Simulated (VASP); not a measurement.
## RuW: equation of state with r2SCAN

Crystal: RuW.

```
W Ru
1.0
     2.77653    0.00000    0.00000
    -1.38826    2.40454    0.00000
     0.00000    0.00000    4.43630
W Ru
1 1
Direct
  0.66667 0.33333 0.00000
  0.00000 0.00000 0.50000
```

The cell comes from a database or a generator and needn't be the stable form of this composition.

```
Program                : VASP 6.6.1
Task                   : equation of state
Functional             : r2SCAN
Potentials or basis    : VASP PAW PBE potentials, release 64 (W_sv, Ru_pv)
Cutoff                 : 520 eV
k mesh                 : 10 × 10 × 6
Occupations            : fermi-dirac, width 0.05 eV
Spin                   : no spin polarisation
Ladder                 : gaps
Further INCAR settings : ALGO = Normal; EDIFF = 1e-06
```

```json
{
 "Equilibrium volume": "14.81 Å³/atom",
 "Bulk modulus at fixed shape and positions": "319 GPa",
 "Pressure derivative of the bulk modulus": "4.4 (rough: it moves with the points fitted)"
}
```

Energy against volume, from the lowest point:
| volume (Å³/atom) | energy (meV/atom) |
| --- | --- |
| 14.217 | 25.75 |
| 14.513 | 6.30 |
| 14.809 | 0.00 |
| 15.105 | 5.54 |
| 15.401 | 21.65 |

All runs of the series together: 4.5 min on 1 thread of Intel(R) Xeon(R) 6975P-C (Granite Rapids) (shared host).

Caveat: the cell was scaled at fixed shape and fractional positions, which overstates the stiffness of a crystal with free parameters, most of all of layers and chains; the PAW data sets were made with another functional, which shifts forces and pressure a little. The run has no spin-orbit coupling, so splittings on W are missing.
